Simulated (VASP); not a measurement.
# InRh (Pmmm) in VASP: further runs, part 2 of 2

VASP 6.6.1.

## Step 3: Single point, PBEsol (strain -0.0300 x Voigt [1, -1, 0, 0, 0, 0])

Input file INCAR:

```
PREC = Accurate
ENCUT = 520
EDIFF = 1E-6
ISMEAR = 0
SIGMA = 0.15
LREAL = False
LASPH = True
NELM = 100
ALGO = Fast
ISIF = 2
LWAVE = False
LCHARG = True
GGA = PS
LELF = True
LVHAR = True
NBANDS = 21
```

Input file KPOINTS:

```
Automatic mesh
0
Gamma
  16 16 16
```

Input file POSCAR:

```
InRh
1.0
    3.1001200000      0.0000000000      0.0000000000
    0.0000000000      3.2918800000      0.0000000000
    0.0000000000      0.0000000000      3.1960000000
In Rh
1 1
Direct
    0.5000000000      0.5000000000      0.5000000000
    0.0000000000      0.0000000000      0.0000000000
```

Potentials or basis: VASP PAW PBE potentials, release 64 (In_d, Rh_pv).

On the command line:

```bash
cat potpaw_PBE.64/In_d/POTCAR potpaw_PBE.64/Rh_pv/POTCAR > POTCAR
mpirun -np 1 vasp_std > vasp.out
```

OUTCAR:

```text
PREC = Accurate
   ENCUT = 520
   EDIFF = 1E-6
   ISMEAR = 0
   LREAL = False
   LASPH = True
   NELM = 100
   ISIF = 2
   GGA = PS

 ion  position               nearest neighbor table
   1  0.500  0.500  0.500-   2 2.77   2 2.77   2 2.77   2 2.77   2 2.77   2 2.77   2 2.77   2 2.77

   2  0.000  0.000  0.000-   1 2.77   1 2.77   1 2.77   1 2.77   1 2.77   1 2.77   1 2.77   1 2.77

  LATTYP: Found a simple orthorhombic cell.
 ALAT       =     3.1001200000
 B/A-ratio  =     1.0309278351
 C/A-ratio  =     1.0618556701

  Lattice vectors:

 A1 = (  -3.1001200000,   0.0000000000,   0.0000000000)
 A2 = (   0.0000000000,   0.0000000000,   3.1960000000)
 A3 = (   0.0000000000,   3.2918800000,   0.0000000000)

Analysis of symmetry for initial positions (statically):
=====================================================================
 Subroutine PRICEL returns:
 Original cell was already a primitive cell.

 Routine SETGRP: Setting up the symmetry group for a
 simple orthorhombic supercell.

 Subroutine GETGRP returns: Found  8 space group operations
 (whereof  8 operations were pure point group operations)
 out of a pool of  8 trial point group operations.

The static configuration has the point symmetry D_2h.

Analysis of symmetry for dynamics (positions and initial velocities):
=====================================================================
 Subroutine PRICEL returns:
 Original cell was already a primitive cell.

 Routine SETGRP: Setting up the symmetry group for a
 simple orthorhombic supercell.

 Subroutine GETGRP returns: Found  8 space group operations
 (whereof  8 operations were pure point group operations)
 out of a pool of  8 trial point group operations.

The dynamic configuration has the point symmetry D_2h.

 Subroutine INISYM returns: Found  8 space group operations
 (whereof  8 operations are pure point group operations),
 and found     1 'primitive' translations

----------------------------------------------------------------------------------------

                                     Primitive cell

  volume of cell :      32.6159

  direct lattice vectors                    reciprocal lattice vectors
     3.100120000  0.000000000  0.000000000     0.322568159  0.000000000  0.000000000
     0.000000000  3.291880000  0.000000000     0.000000000  0.303777780  0.000000000
     0.000000000  0.000000000  3.196000000     0.000000000  0.000000000  0.312891114

  length of vectors
     3.100120000  3.291880000  3.196000000     0.322568159  0.303777780  0.312891114

  position of ions in fractional coordinates (direct lattice)
     0.500000000  0.500000000  0.500000000
     0.000000000  0.000000000  0.000000000

  ion indices of the primitive-cell ions
   primitive index   ion index
                 1           1
                 2           2

----------------------------------------------------------------------------------------

 KPOINTS: Automatic mesh

Automatic generation of k-mesh.
 Grid dimensions read from file:
 generate k-points for:   16   16   16

 Generating k-lattice:

  Cartesian coordinates                     Fractional coordinates (reciprocal lattice)
     0.020160510  0.000000000  0.000000000     0.062500000  0.000000000  0.000000000
     0.000000000  0.018986111  0.000000000     0.000000000  0.062500000  0.000000000
     0.000000000  0.000000000  0.019555695     0.000000000  0.000000000  0.062500000

  Length of vectors
     0.020160510  0.018986111  0.019555695

  Shift w.r.t. Gamma in fractional coordinates (k-lattice)
     0.000000000  0.000000000  0.000000000

 Subroutine IBZKPT returns following result:
 ===========================================

 Found    729 irreducible k-points:

 Following reciprocal coordinates:
            Coordinates               Weight
  0.000000  0.000000  0.000000      1.000000
  0.062500  0.000000  0.000000      2.000000
  0.125000  0.000000  0.000000      2.000000
  0.187500  0.000000  0.000000      2.000000
  0.250000  0.000000  0.000000      2.000000
  0.312500  0.000000  0.000000      2.000000
[... 16 lines left out ...]
  0.250000  0.125000  0.000000      4.000000
  0.312500  0.125000  0.000000      4.000000
 [... further k-points ...]
   k-points           NKPTS =    729   k-points in BZ     NKDIM =    729   number of bands    NBANDS=     21
   number of dos      NEDOS =    301   number of ions     NIONS =      2
   total plane-waves  NPLWV =  13824
   dimension x,y,z NGX =    24 NGY =   24 NGZ =   24
   dimension x,y,z NGXF=    48 NGYF=   48 NGZF=   48
   ions per type =               1   1
   NGX,Y,Z   is equivalent  to a cutoff of  12.87, 12.12, 12.48 a.u.
   NGXF,Y,Z  is equivalent  to a cutoff of  25.74, 24.24, 24.97 a.u.
 SYSTEM =  unknown system
   PREC   = accura    normal or accurate (medium, high low for compatibility)
   ISTART =      0    job   : 0-new  1-cont  2-samecut
   ICHARG =      2    charge: 1-file 2-atom 10-const
   ISPIN  =      1    spin polarized calculation?
   LNONCOLLINEAR =      F non collinear calculations
   LSORBIT =      F    spin-orbit coupling
   LASPH  =      T    aspherical Exc in radial PAW
   ENCUT  =  520.0 eV  38.22 Ry    6.18 a.u.   5.76  6.12  5.94*2*pi/ulx,y,z
   NELM   =    100;   NELMIN=  2; NELMDL= -5     # of ELM steps
   EDIFF  = 0.1E-05   stopping-criterion for ELM
   LREAL  =      F    real-space projection
   EDIFFG = 0.1E-04   stopping-criterion for IOM
   NSW    =      0    number of steps for IOM
   IBRION =     -1    ionic relax: 0-MD 1-quasi-New 2-CG
   NFREE  =      0    steps in history (QN), initial steepest desc. (CG)
   ISIF   =      2    stress and relaxation
   ISYM   =      2    0-nonsym 1-usesym 2-fastsym
   POTIM  = 0.5000    time-step for ionic-motion
   TEBEG  =    0.0;   TEEND  =   0.0 temperature during run
   PSTRESS=    0.0 pullay stress
   NELECT =      28.0000    total number of electrons
   NUPDOWN=      -1.0000    fix difference up-down
   EMIN   =  10.00;   EMAX   =-10.00  energy-range for DOS
   EFERMI =   0.00;   METHOD = LEGACY
   ISMEAR =     0;   SIGMA  =   0.15  broadening in eV -4-tet -1-fermi 0-gaus
   EFERMI_NEDOS =   21; number of points for ismear=-14 and -15
   IALGO  =     68    algorithm
   IMIX   =      4    mixing-type and parameters
     AMIX     =   0.40;   BMIX     =  1.00
     AMIX_MAG =   1.60;   BMIX_MAG =  1.00
  volume/ion in A,a.u.               =      16.31       110.05
  Fermi-wavevector in a.u.,A,eV,Ry     =   1.555910  2.940243 32.937736  2.420855
  Thomas-Fermi vector in A             =   2.659782
   LORBIT       =      0    0 simple, 1 ext, 2 COOP (PROOUT), +10 PAW based schemes
   GGA     = PS    functional components
   LHFCALC =     F    Hartree Fock is set to
   AEXX    =    0.0000 exact exchange contribution
   IVDW    =     0    specifies the selected vdW correction
   LEPSILON=     F    determine dielectric tensor
   LRPA    =     F    only Hartree local field effects (RPA)
 non-spin polarized calculation
 RMM-DIIS sequential band-by-band and
 Gauss-broadening in eV      SIGMA  =   0.15
  energy-cutoff  :      520.00
  volume of cell :       32.62
 maximum number of plane-waves:       900
 NGX is ok and might be reduce to    24
   NGX = 11   NGY = 13   NGZ = 11

 number of electron      28.0000000 magnetization

 Free energy of the ion-electron system (eV)
  ---------------------------------------------------
  ext. energy  EPLUGINS =         0.00000000
  ---------------------------------------------------
  free energy    TOTEN  =       -11.98184465 eV

  energy without entropy =      -11.97177963  energy(sigma->0) =      -11.97681214

 E-fermi :  11.3825     XC(G=0): -12.9699

 val. band max:       11.3701732436   @ k =   0.2500   0.4375   0.0625
 cond. band min:      11.3847807588   @ k =   0.5000   0.3750   0.0625
 fundamental gap:      0.0146075152
 Fermi energy:        11.3825245767

 k-point     1 :       0.0000    0.0000    0.0000
  band No.  band energies     occupation
      1     -34.6298      2.00000
      2     -34.6102      2.00000
      3     -34.5940      2.00000
      4      -3.5347      2.00000
      5      -3.4333      2.00000
      6      -2.9872      2.00000
[... 13 lines left out ...]
     20      23.8396      0.00000
     21      26.9816      0.00000

 k-point     2 :       0.0625    0.0000    0.0000
  band No.  band energies     occupation
      1     -34.6295      2.00000
      2     -34.6099      2.00000
      3     -34.5976      2.00000
      4      -3.5151      2.00000
      5      -3.4286      2.00000
      6      -2.9851      2.00000
[... 520 lines left out ...]
 k-point    24 :       0.3125    0.1250    0.0000
  band No.  band energies     occupation
      1     -34.6585      2.00000
      2     -34.6242      2.00000
      3     -34.6120      2.00000
      4      -3.3481      2.00000
      5      -3.1228      2.00000
      6      -3.1199      2.00000
[... 13 lines left out ...]
     20      24.1957      0.00000
     21      26.4336      0.00000

 [... further k-points ...]
[... 5 lines left out ...]
  --------------------------------------------------------------------------------------
  -------------------------------------------------------------------------------------
  Total        0.2374732     -0.0716601     -0.4600370      0.0000000      0.0000000      0.0000000
  in kB       11.6652985     -3.5201304    -22.5982133      0.0000000      0.0000000      0.0000000
  external PRESSURE =      -4.8176817 kB  Pullay stress =       0.0000000 kB

 VOLUME and BASIS-vectors are now :
 -----------------------------------------------------------------------------
  energy-cutoff  :      520.00
  volume of cell :       32.62
      direct lattice vectors                 reciprocal lattice vectors
     3.100120000  0.000000000  0.000000000     0.322568159  0.000000000  0.000000000
     0.000000000  3.291880000  0.000000000     0.000000000  0.303777780  0.000000000
     0.000000000  0.000000000  3.196000000     0.000000000  0.000000000  0.312891114

 POSITION                                       TOTAL-FORCE (eV/Angst)
 -----------------------------------------------------------------------------------
      1.55006      1.64594      1.59800         0.000000      0.000000      0.000000
      0.00000      0.00000      0.00000         0.000000      0.000000      0.000000
 -----------------------------------------------------------------------------------
    total drift:                                0.000000      0.000000     -0.000000

  FREE ENERGIE OF THE ION-ELECTRON SYSTEM (eV)
  ---------------------------------------------------
  free  energy   TOTEN  =       -11.9818446500 eV

  energy  without entropy=      -11.9717796322  energy(sigma->0) =      -11.97681214
```

stdout:

```text
POSCAR found type information on POSCAR InRh
 POSCAR found :  2 types and       2 ions
 scaLAPACK will be used
 -----------------------------------------------------------------------------
|                                                                             |
|                                                                             |
|     You enforced a specific xc type in the INCAR file but a different       |
|     I HOPE YOU KNOW WHAT YOU ARE DOING!                                     |
|                                                                             |
 -----------------------------------------------------------------------------

 LDA part: xc-table for (Slater+PW92), standard interpolation
 POSCAR, INCAR and KPOINTS ok, starting setup
 FFT: planning ... GRIDC
 FFT: planning ... GRID_SOFT
 FFT: planning ... GRID
 WAVECAR not read
 entering main loop
WARNING in EDDRMM: call to ZHEGV failed, returncode =   8  4     21
WARNING in EDDRMM: call to ZHEGV failed, returncode =   8  4     18
WARNING in EDDRMM: call to ZHEGV failed, returncode =   6  3     18
WARNING in EDDRMM: call to ZHEGV failed, returncode =   6  3     21
WARNING in EDDRMM: call to ZHEGV failed, returncode =   6  3     19
WARNING in EDDRMM: call to ZHEGV failed, returncode =   6  3     19
WARNING in EDDRMM: call to ZHEGV failed, returncode =   8  4     19
WARNING in EDDRMM: call to ZHEGV failed, returncode =   6  3     18
```

It took 8.9 min on 1 thread of Intel Xeon 8259CL, shared host; peak memory 0.55 GiB.

Results:

| Item | Value |
| --- | --- |
| Free energy | -11.9818 eV |
| Pressure | -0.5 GPa |
| Band gap on the k mesh | zero (bands 14 and 15 overlap by 2.06 eV) |

Caveat: the cell differs from its parent crystal (strain -0.0300 x Voigt [1, -1, 0, 0, 0, 0]); the PAW data sets were made with another functional, which shifts forces and pressure a little; spin-orbit coupling is left out, which moves the levels of the heavy elements.

## Step 4: Single point, PBEsol (strain +0.0150 x Voigt [1, -1, 0, 0, 0, 0])

Input file INCAR:

```
ALGO     = Fast           # electronic algorithm
EDIFF    = 1E-6           # SCF threshold, eV
ENCUT    = 520            # plane-wave cutoff, eV
GGA      = PS             # functional
ISIF     = 2              # what is computed and relaxed
ISMEAR   = 0              # smearing method
LASPH    = True           # aspherical terms in the spheres
LCHARG   = False          # write CHGCAR
LREAL    = False          # projectors in reciprocal space
LWAVE    = False          # write WAVECAR
NBANDS   = 21             # bands
NELM     = 80             # most SCF steps
PREC     = Accurate       # precision mode
SIGMA    = 0.15           # smearing width, eV
```

Input file KPOINTS:

```
k-points
0
Gamma
  16 16 16
```

Input file POSCAR:

```
InRh
1.0
    3.2439400000      0.0000000000      0.0000000000
    0.0000000000      3.1480600000      0.0000000000
    0.0000000000      0.0000000000      3.1960000000
In Rh
1 1
Direct
    0.5000000000      0.5000000000      0.5000000000
    0.0000000000      0.0000000000      0.0000000000
```

On the command line:

```bash
cat potpaw_PBE.64/In_d/POTCAR potpaw_PBE.64/Rh_pv/POTCAR > POTCAR
mpirun -np 1 vasp_std > vasp.out
```

Wall time 8 min (1 thread of Intel Xeon 8259CL, shared host); peak memory 0.55 GiB.

Results (log left out):

```yaml
Free_energy: -11.9837 eV
Pressure: -0.7 GPa
Band_gap_on_the_k_mesh: zero (bands 14 and 15 overlap by 1.97 eV)
```

Stress tensor (GPa, compression positive):
```
-0.35  0.00  0.00
 0.00 -0.49  0.00
 0.00  0.00 -1.35
```

Levels at points of the mesh, in eV from the Fermi level:
```tsv
k point	band 10	band 11	band 12	band 13	band 14	band 15	band 16	band 17	band 18	band 19
(0.00, 0.00, 0.00)	-3.41	-3.35	-1.24	-1.19	-1.15	4.15	4.57	5.02	10.80	11.70
(0.50, 0.00, 0.00)	-6.22	-3.44	-2.61	-2.48	-1.27	-0.12	10.23	10.65	10.99	11.52
(0.00, 0.50, 0.00)	-6.16	-3.34	-2.73	-2.61	-1.36	0.24	10.06	10.61	10.92	11.29
(0.50, 0.50, 0.00)	-3.00	-2.43	-2.25	-1.80	-1.73	-0.50	2.95	3.65	9.99	11.55
(0.00, 0.00, 0.50)	-6.19	-3.39	-2.73	-2.49	-1.31	0.05	10.07	10.47	11.12	11.20
(0.50, 0.00, 0.50)	-3.08	-2.46	-2.38	-1.72	-1.68	-0.56	2.87	3.47	10.33	11.81
(0.00, 0.50, 0.50)	-2.90	-2.32	-2.22	-1.84	-1.81	-0.45	3.02	3.81	9.68	11.36
(0.50, 0.50, 0.50)	-4.77	-4.77	-0.49	-0.39	0.28	4.29	4.30	4.30	5.51	5.70
```

Caveat: the cell differs from its parent crystal (strain +0.0150 x Voigt [1, -1, 0, 0, 0, 0]); the PAW data sets were made with another functional, which shifts forces and pressure a little; spin-orbit coupling is left out, which moves the levels of the heavy elements.

## Step 5: The runs side by side

| cell | gap on the mesh (eV) | pressure (GPa) |
| --- | --- | --- |
| a = 3.316, b = 3.076, c = 3.196 Å, 2 atoms | none | -0.4 |
| a = 3.100, b = 3.292, c = 3.196 Å, 2 atoms | none | -0.5 |
| a = 3.244, b = 3.148, c = 3.196 Å, 2 atoms | none | -0.7 |

Alike in all rows: task single point; level PBEsol; potentials or basis VASP PAW PBE potentials, release 64 (In_d, Rh_pv); no spin polarisation; k mesh 16 × 16 × 16; cutoff (eV) 520; smearing gaussian 0.15 eV.

Caveats: the PAW data sets were made with another functional, which shifts forces and pressure a little; spin-orbit coupling is left out, which moves the levels of the heavy elements.

Total energies depend on the potentials used, so only differences within one code and one set of settings carry meaning.
